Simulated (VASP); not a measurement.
Wanted: the native input for a VASP 6.6.1 run.

```yaml
Task: single point
Functional: PBE
Potentials_or_basis: VASP PAW PBE potentials, release 64 (La, Sb)
Cutoff: 520 eV
k_mesh: 8 × 8 × 8
Occupations: gaussian, width 0.05 eV
Spin: non-collinear spin, zero start, spin-orbit coupling
Starting_moments: "[[0.0, 0.0, 0.0], [0.0, 0.0, 0.0]] μB"
Dipole_correction: no
Further_INCAR_settings: ALGO = Fast; EDIFF = 1e-06; NBANDS = 28
```

The structure of LaSb lies in POSCAR:

```
LaSb
1.0
    0.0000000000      3.2450000000      3.2450000000
    3.2450000000      0.0000000000      3.2450000000
    3.2450000000      3.2450000000      0.0000000000
La Sb
1 1
Direct
    0.0000000000      0.0000000000      0.0000000000
    0.5000000000      0.5000000000      0.5000000000
```

The input as run:

INCAR

```
SYSTEM = LaSb
ALGO = Fast ; EDIFF = 1E-6
ENCUT = 520 ; GGA = PE
GGA_COMPAT = .False. ; ISIF = 2
ISMEAR = 0 ; LASPH = .True.
LCHARG = .False. ; LMAXMIX = 6
LNONCOLLINEAR = .True. ; LORBIT = 11
LORBMOM = .True. ; LREAL = .False.
LSORBIT = .True. ; LWAVE = .False.
MAGMOM = 0 0 0 0 0 0 ; NBANDS = 28
NELM = 150 ; PREC = Accurate
SIGMA = 0.05
```

KPOINTS

```
k-points
0
Gamma
  8 8 8
  0 0 0
```

Potentials or basis: VASP PAW PBE potentials, release 64 (La, Sb).

The run is started by

```console
$ cat potpaw_PBE.64/La/POTCAR potpaw_PBE.64/Sb/POTCAR > POTCAR
$ mpirun -np 1 vasp_ncl > vasp.out
```

Results of the run:

```yaml
Pressure: 1.3 GPa
Net_moment: 0.00 μB per cell
Valence_electrons_inside_the_program's_atomic_spheres: La 8.48; Sb 2.55
```

Run time: 6.5 min on 1 thread of Intel(R) Xeon(R) Platinum 8488C (Sapphire Rapids), with other jobs on the host, peak memory 0.46 GiB.
